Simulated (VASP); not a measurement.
# Si (a cell with a defect) in VASP: a series of runs

Runs on Si (a cell with a defect). Level: PBE. Tasks: single point.

Everything below comes from runs of VASP 6.6.1. Logs are shortened: lines on timing, memory, paths and dates and some standing lists are left out, and cuts for length are marked.

## 1. The cell of the first run

The cell holds a defect, 15 atoms: a = 7.722 Å, b = 7.726 Å, c = 7.726 Å, α = 75.54°, β = 60.01°, γ = 60.01°.

## 2. Single point, PBE

Contents of INCAR:

```
ALGO = Normal
EDIFF = 1E-6
ENCUT = 520
GGA = PE
ISIF = 2
ISMEAR = 0
LASPH = T
LCHARG = F
LREAL = Auto
LWAVE = F
NBANDS = 43
NELM = 80
PREC = Accurate
SIGMA = 0.05
```

Contents of KPOINTS:

```
k-points
0
Gamma
  4 4 4
```

Contents of POSCAR:

```
Si
1.0
    0.0000000000      0.0000000000      7.7220519843
    0.0000000000     -6.6915283344      3.8610259921
    6.6915283344      0.0000000000      3.8610259921
Si
15
Direct
    0.5051467160      0.8281838951      0.1718160549
    0.2517735736      0.3252031362      0.6747969633
    0.7544134170      0.3271269119      0.6728731876
    0.2615398349      0.6773407768      0.3226591732
    0.7538751633      0.6820343234      0.3179656266
    0.5038952352      0.1846240408      0.8153759093
    1.0022863922      0.1798619000      0.8201381995
    0.9315671965      0.3211240979      0.3154739687
    0.4398239340      0.3183396817      0.3172366452
    0.1726143340      0.8269811803      0.8353710424
    0.6829767337      0.8263227358      0.8147558715
    0.5681653131      0.6845259814      0.6788758521
    0.0754002361      0.6827634543      0.6816602683
    0.8349665319      0.1646289076      0.1730189192
    0.3240553143      0.1852440785      0.1736773637
```

Potentials or basis: VASP PAW PBE potentials, release 64 (Si).

On the command line:

```sh
cat potpaw_PBE.64/Si/POTCAR > POTCAR
mpirun -np 1 vasp_std > vasp.out
```

OUTCAR:

```text
EDIFF = 1E-6
   ENCUT = 520
   GGA = PE
   ISIF = 2
   ISMEAR = 0
   LASPH = T
   LREAL = Auto
   NELM = 80
   PREC = Accurate

 ion  position               nearest neighbor table
   1  0.505  0.828  0.172-   4 2.36   5 2.37  11 2.39  15 2.39
   2  0.252  0.325  0.675-   6 2.36   7 2.37  13 2.39   9 2.39
   3  0.754  0.327  0.673-   6 2.36   7 2.37  12 2.39   8 2.39
   4  0.262  0.677  0.323-   1 2.36   9 2.40  13 2.40
   5  0.754  0.682  0.318-   1 2.37   8 2.42  12 2.42
   6  0.504  0.185  0.815-   2 2.36   3 2.36  11 2.40  15 2.40
   7  0.002  0.180  0.820-  10 2.36  14 2.36   2 2.37   3 2.37
   8  0.932  0.321  0.315-  15 2.36  14 2.37   3 2.39   5 2.42
   9  0.440  0.318  0.317-  15 2.36  14 2.37   2 2.39   4 2.40
  10  0.173  0.827  0.835-   7 2.36  13 2.37  12 2.37
  11  0.683  0.826  0.815-  12 2.36  13 2.36   1 2.39   6 2.40
  12  0.568  0.685  0.679-  11 2.36  10 2.37   3 2.39   5 2.42
  13  0.075  0.683  0.682-  11 2.36  10 2.37   2 2.39   4 2.40
  14  0.835  0.165  0.173-   7 2.36   9 2.37   8 2.37
  15  0.324  0.185  0.174-   8 2.36   9 2.36   1 2.39   6 2.40

  LATTYP: Found a body centered tetragonal cell.
 ALAT       =     9.4632501235
 C/A-ratio  =     0.8160042146

  Lattice vectors:

 A1 = (   0.0000000000,  -6.6915283344,  -3.8610259922)
 A2 = (   0.0000000000,   6.6915283344,  -3.8610259921)
 A3 = (   6.6915283344,   0.0000000000,   3.8610259921)

Analysis of symmetry for initial positions (statically):
=====================================================================
 Subroutine PRICEL returns:
 Original cell was already a primitive cell.

 Routine SETGRP: Setting up the symmetry group for a
 body centered tetragonal supercell.

 Subroutine GETGRP returns: Found  2 space group operations
 (whereof  2 operations were pure point group operations)
 out of a pool of 16 trial point group operations.

The static configuration has the point symmetry C_1h.

Analysis of symmetry for dynamics (positions and initial velocities):
=====================================================================
 Subroutine PRICEL returns:
 Original cell was already a primitive cell.

 Routine SETGRP: Setting up the symmetry group for a
 body centered tetragonal supercell.

 Subroutine GETGRP returns: Found  2 space group operations
 (whereof  2 operations were pure point group operations)
 out of a pool of 16 trial point group operations.

The dynamic configuration has the point symmetry C_1h.

 Subroutine INISYM returns: Found  2 space group operations
 (whereof  2 operations are pure point group operations),
 and found     1 'primitive' translations

----------------------------------------------------------------------------------------

                                     Primitive cell

  volume of cell :     345.7669

  direct lattice vectors                    reciprocal lattice vectors
     0.000000000  0.000000000  7.722051984    -0.074721345  0.074721345  0.129499258
     0.000000000 -6.691528334  3.861025992     0.000000000 -0.149442691  0.000000000
     6.691528334  0.000000000  3.861025992     0.149442691  0.000000000  0.000000000

  length of vectors
     7.722051984  7.725546787  7.725546787     0.167142504  0.149442691  0.149442691

  position of ions in fractional coordinates (direct lattice)
     0.505146716  0.828183895  0.171816055
     0.251773574  0.325203136  0.674796963
     0.754413417  0.327126912  0.672873188
     0.261539835  0.677340777  0.322659173
     0.753875163  0.682034323  0.317965627
     0.503895235  0.184624041  0.815375909
     0.002286392  0.179861900  0.820138200
     0.931567196  0.321124098  0.315473969
     0.439823934  0.318339682  0.317236645
     0.172614334  0.826981180  0.835371042
     0.682976734  0.826322736  0.814755871
     0.568165313  0.684525981  0.678875852
     0.075400236  0.682763454  0.681660268
     0.834966532  0.164628908  0.173018919
     0.324055314  0.185244078  0.173677364

  ion indices of the primitive-cell ions
   primitive index   ion index
                 1           1
                 2           2
                 3           3
                 4           4
                 5           5
                 6           6
                 7           7
                 8           8
                 9           9
                10          10
                11          11
                12          12
                13          13
                14          14
                15          15

----------------------------------------------------------------------------------------

 KPOINTS: k-points

Automatic generation of k-mesh.
 Grid dimensions read from file:
 generate k-points for:    4    4    4

 Generating k-lattice:

  Cartesian coordinates                     Fractional coordinates (reciprocal lattice)
    -0.018680336  0.018680336  0.032374814     0.250000000 -0.000000000 -0.000000000
     0.000000000 -0.037360673  0.000000000     0.000000000  0.250000000  0.000000000
     0.037360673  0.000000000  0.000000000     0.000000000  0.000000000  0.250000000

  Length of vectors
     0.041785626  0.037360673  0.037360673

  Shift w.r.t. Gamma in fractional coordinates (k-lattice)
     0.000000000  0.000000000  0.000000000

 Subroutine IBZKPT returns following result:
 ===========================================

 Found     24 irreducible k-points:

 Following reciprocal coordinates:
            Coordinates               Weight
  0.000000  0.000000  0.000000      1.000000
  0.250000  0.000000  0.000000      4.000000
  0.250000  0.250000  0.000000      2.000000
  0.250000  0.000000  0.250000      2.000000
  0.500000  0.000000  0.000000      2.000000
  0.500000  0.500000  0.000000      1.000000
[... 16 lines left out ...]
  0.500000 -0.250000  0.250000      2.000000
  0.000000  0.500000  0.500000      1.000000
   k-points           NKPTS =     24   k-points in BZ     NKDIM =     24   number of bands    NBANDS=     43
   number of dos      NEDOS =    301   number of ions     NIONS =     15
   total plane-waves  NPLWV = 216000
   dimension x,y,z NGX =    60 NGY =   60 NGZ =   60
   dimension x,y,z NGXF=   120 NGYF=  120 NGZF=  120
   ions per type =              15
   NGX,Y,Z   is equivalent  to a cutoff of  12.92, 12.91, 12.91 a.u.
   NGXF,Y,Z  is equivalent  to a cutoff of  25.83, 25.82, 25.82 a.u.
 SYSTEM =  unknown system
   PREC   = accura    normal or accurate (medium, high low for compatibility)
   ISTART =      0    job   : 0-new  1-cont  2-samecut
   ICHARG =      2    charge: 1-file 2-atom 10-const
   ISPIN  =      1    spin polarized calculation?
   LNONCOLLINEAR =      F non collinear calculations
   LSORBIT =      F    spin-orbit coupling
   LASPH  =      T    aspherical Exc in radial PAW
   ENCUT  =  520.0 eV  38.22 Ry    6.18 a.u.  14.36 14.36 14.36*2*pi/ulx,y,z
   NELM   =     80;   NELMIN=  2; NELMDL= -5     # of ELM steps
   EDIFF  = 0.1E-05   stopping-criterion for ELM
   LREAL  =      T    real-space projection
   EDIFFG = 0.1E-04   stopping-criterion for IOM
   NSW    =      0    number of steps for IOM
   IBRION =     -1    ionic relax: 0-MD 1-quasi-New 2-CG
   NFREE  =      0    steps in history (QN), initial steepest desc. (CG)
   ISIF   =      2    stress and relaxation
   ISYM   =      2    0-nonsym 1-usesym 2-fastsym
   POTIM  = 0.5000    time-step for ionic-motion
   TEBEG  =    0.0;   TEEND  =   0.0 temperature during run
   PSTRESS=    0.0 pullay stress
   NELECT =      60.0000    total number of electrons
   NUPDOWN=      -1.0000    fix difference up-down
   EMIN   =  10.00;   EMAX   =-10.00  energy-range for DOS
   EFERMI =   0.00;   METHOD = LEGACY
   ISMEAR =     0;   SIGMA  =   0.05  broadening in eV -4-tet -1-fermi 0-gaus
   EFERMI_NEDOS =   21; number of points for ismear=-14 and -15
   IALGO  =     38    algorithm
   IMIX   =      4    mixing-type and parameters
     AMIX     =   0.40;   BMIX     =  1.00
     AMIX_MAG =   1.60;   BMIX_MAG =  1.00
  volume/ion in A,a.u.               =      23.05       155.56
  Fermi-wavevector in a.u.,A,eV,Ry     =   0.913126  1.725558 11.344530  0.833799
  Thomas-Fermi vector in A             =   2.037602
   LORBIT       =      0    0 simple, 1 ext, 2 COOP (PROOUT), +10 PAW based schemes
   GGA     = PE    functional components
   LHFCALC =     F    Hartree Fock is set to
   AEXX    =    0.0000 exact exchange contribution
   IVDW    =     0    specifies the selected vdW correction
   LEPSILON=     F    determine dielectric tensor
   LRPA    =     F    only Hartree local field effects (RPA)
 non-spin polarized calculation
 Gauss-broadening in eV      SIGMA  =   0.05
  energy-cutoff  :      520.00
  volume of cell :      345.77
 maximum number of plane-waves:      9343
 NGX is ok and might be reduce to    60
   NGX = 29   NGY = 29   NGZ = 29

 number of electron      60.0000000 magnetization

 Free energy of the ion-electron system (eV)
  ---------------------------------------------------
  ext. energy  EPLUGINS =         0.00000000
  ---------------------------------------------------
  free energy    TOTEN  =       -76.86829367 eV

  energy without entropy =      -76.86215958  energy(sigma->0) =      -76.86522663

 E-fermi :   4.8568     XC(G=0):  -8.8049

 val. band max:        4.8348578702   @ k =   0.2500   0.0000   0.2500
 cond. band min:       4.8617046093   @ k =   0.0000   0.2500   0.0000
 fundamental gap:      0.0268467391
 Fermi energy:         4.8568122458

 k-point     1 :       0.0000    0.0000    0.0000
  band No.  band energies     occupation
      1      -7.0427      2.00000
      2      -5.1304      2.00000
      3      -5.0775      2.00000
      4      -5.0260      2.00000
      5      -4.5734      2.00000
      6      -4.0646      2.00000
[... 1069 lines left out ...]
     41       8.4975      0.00000
     42       8.6344      0.00000
 [bands above 42 left out]

------------------------ aborting loop because EDIFF is reached ----------------------------------------

  FORCE on cell =-STRESS in cart. coord.  units (eV):
  Direction    XX          YY          ZZ          XY          YZ          ZX
  --------------------------------------------------------------------------------------
  -------------------------------------------------------------------------------------
  Total       -4.3869413     -4.3869413     -3.3582257     -0.2152946      0.1108435      0.1108435
  in kB      -20.3277372    -20.3277372    -15.5609857     -0.9976091      0.5136146      0.5136146
  external PRESSURE =     -18.7388200 kB  Pullay stress =       0.0000000 kB

 VOLUME and BASIS-vectors are now :
 -----------------------------------------------------------------------------
  energy-cutoff  :      520.00
  volume of cell :      345.77
      direct lattice vectors                 reciprocal lattice vectors
     0.000000000  0.000000000  7.722051984    -0.074721345  0.074721345  0.129499258
     0.000000000 -6.691528334  3.861025992     0.000000000 -0.149442691  0.000000000
     6.691528334  0.000000000  3.861025992     0.149442691  0.000000000  0.000000000

 POSITION                                       TOTAL-FORCE (eV/Angst)
 -----------------------------------------------------------------------------------
      1.14971     -5.54182      7.76179        -0.002405     -0.002405      0.008411
      4.51542     -2.17611      5.80523        -0.007879     -0.007879      0.008671
      4.50255     -2.18898      9.68665         0.001691      0.001691     -0.000897
      2.15908     -4.53245      5.88065         0.000310      0.000310      0.031020
      2.12768     -4.56385      9.68249         0.028142      0.028142     -0.077747
      5.45611     -1.23542      7.75213         0.002924      0.002924     -0.005560
      5.48798     -1.20355      3.87868        -0.019690     -0.019690      0.009221
      2.11100     -2.14881      9.65153        -0.000468     -0.001142      0.023569
      2.12280     -2.13018      5.85032         0.001845      0.005482     -0.017778
      5.58991     -5.53377      7.75132        -0.000381     -0.013555      0.001076
      5.45196     -5.52936     11.61023         0.003322      0.001802      0.006573
      4.54272     -4.58053      9.65153        -0.001142     -0.000468      0.023569
      4.56135     -4.56873      5.85032         0.005482      0.001845     -0.017778
      1.15776     -1.10162      7.75132        -0.013555     -0.000381      0.001076
      1.16217     -1.23957      3.88818         0.001802      0.003322      0.006573
 -----------------------------------------------------------------------------------
    total drift:                               -0.001365     -0.001335      0.000120

  FREE ENERGIE OF THE ION-ELECTRON SYSTEM (eV)
  ---------------------------------------------------
  free  energy   TOTEN  =       -76.8682936744 eV

  energy  without entropy=      -76.8621595823  energy(sigma->0) =      -76.86522663
```

Wall time 9.5 min (1 thread of AMD EPYC 9R45 (Zen 5), shared host); peak memory 0.53 GiB.

Results:

```
Free energy            : -76.8683 eV
Pressure               : -1.9 GPa
Largest force          : 0.087 eV/Å
Band gap on the k mesh : zero (band 30 reaches 5.11 eV, above the bottom of band 31 at 4.59 eV)
```

Forces on the atoms (eV/Å):
```
Si  -0.002 -0.002  0.008
Si  -0.008 -0.008  0.009
Si   0.002  0.002 -0.001
Si   0.000  0.000  0.031
Si   0.028  0.028 -0.078
Si   0.003  0.003 -0.006
Si  -0.020 -0.020  0.009
Si   0.000 -0.001  0.024
Si   0.002  0.005 -0.018
Si   0.000 -0.014  0.001
Si   0.003  0.002  0.007
Si  -0.001  0.000  0.024
Si   0.005  0.002 -0.018
Si  -0.014  0.000  0.001
Si   0.002  0.003  0.007
```

Levels at points of the mesh, in eV from the Fermi level:
| k point | band 27 | band 28 | band 29 | band 30 | band 31 | band 32 | band 33 | band 34 |
| --- | --- | --- | --- | --- | --- | --- | --- | --- |
| (0.00, 0.00, 0.00) | -1.32 | -0.85 | -0.47 | 0.25 | 0.44 | 0.54 | 0.79 | 0.96 |
| (0.50, 0.00, 0.00) | -1.57 | -1.49 | -1.25 | -1.10 | 0.40 | 0.45 | 0.91 | 1.17 |
| (0.50, 0.50, 0.00) | -1.45 | -1.42 | -1.13 | -1.08 | 0.14 | 0.36 | 0.77 | 1.24 |
| (0.50, 0.00, 0.50) | -1.45 | -1.43 | -1.14 | -1.03 | 0.15 | 0.39 | 0.76 | 1.24 |
| (0.00, 0.50, 0.00) | -1.48 | -1.46 | -1.08 | -0.91 | 0.28 | 0.78 | 0.88 | 1.05 |
| (0.00, 0.50, 0.50) | -1.94 | -1.69 | -1.55 | -1.16 | -0.27 | 0.41 | 1.06 | 1.11 |

[end of part 1 of 2]
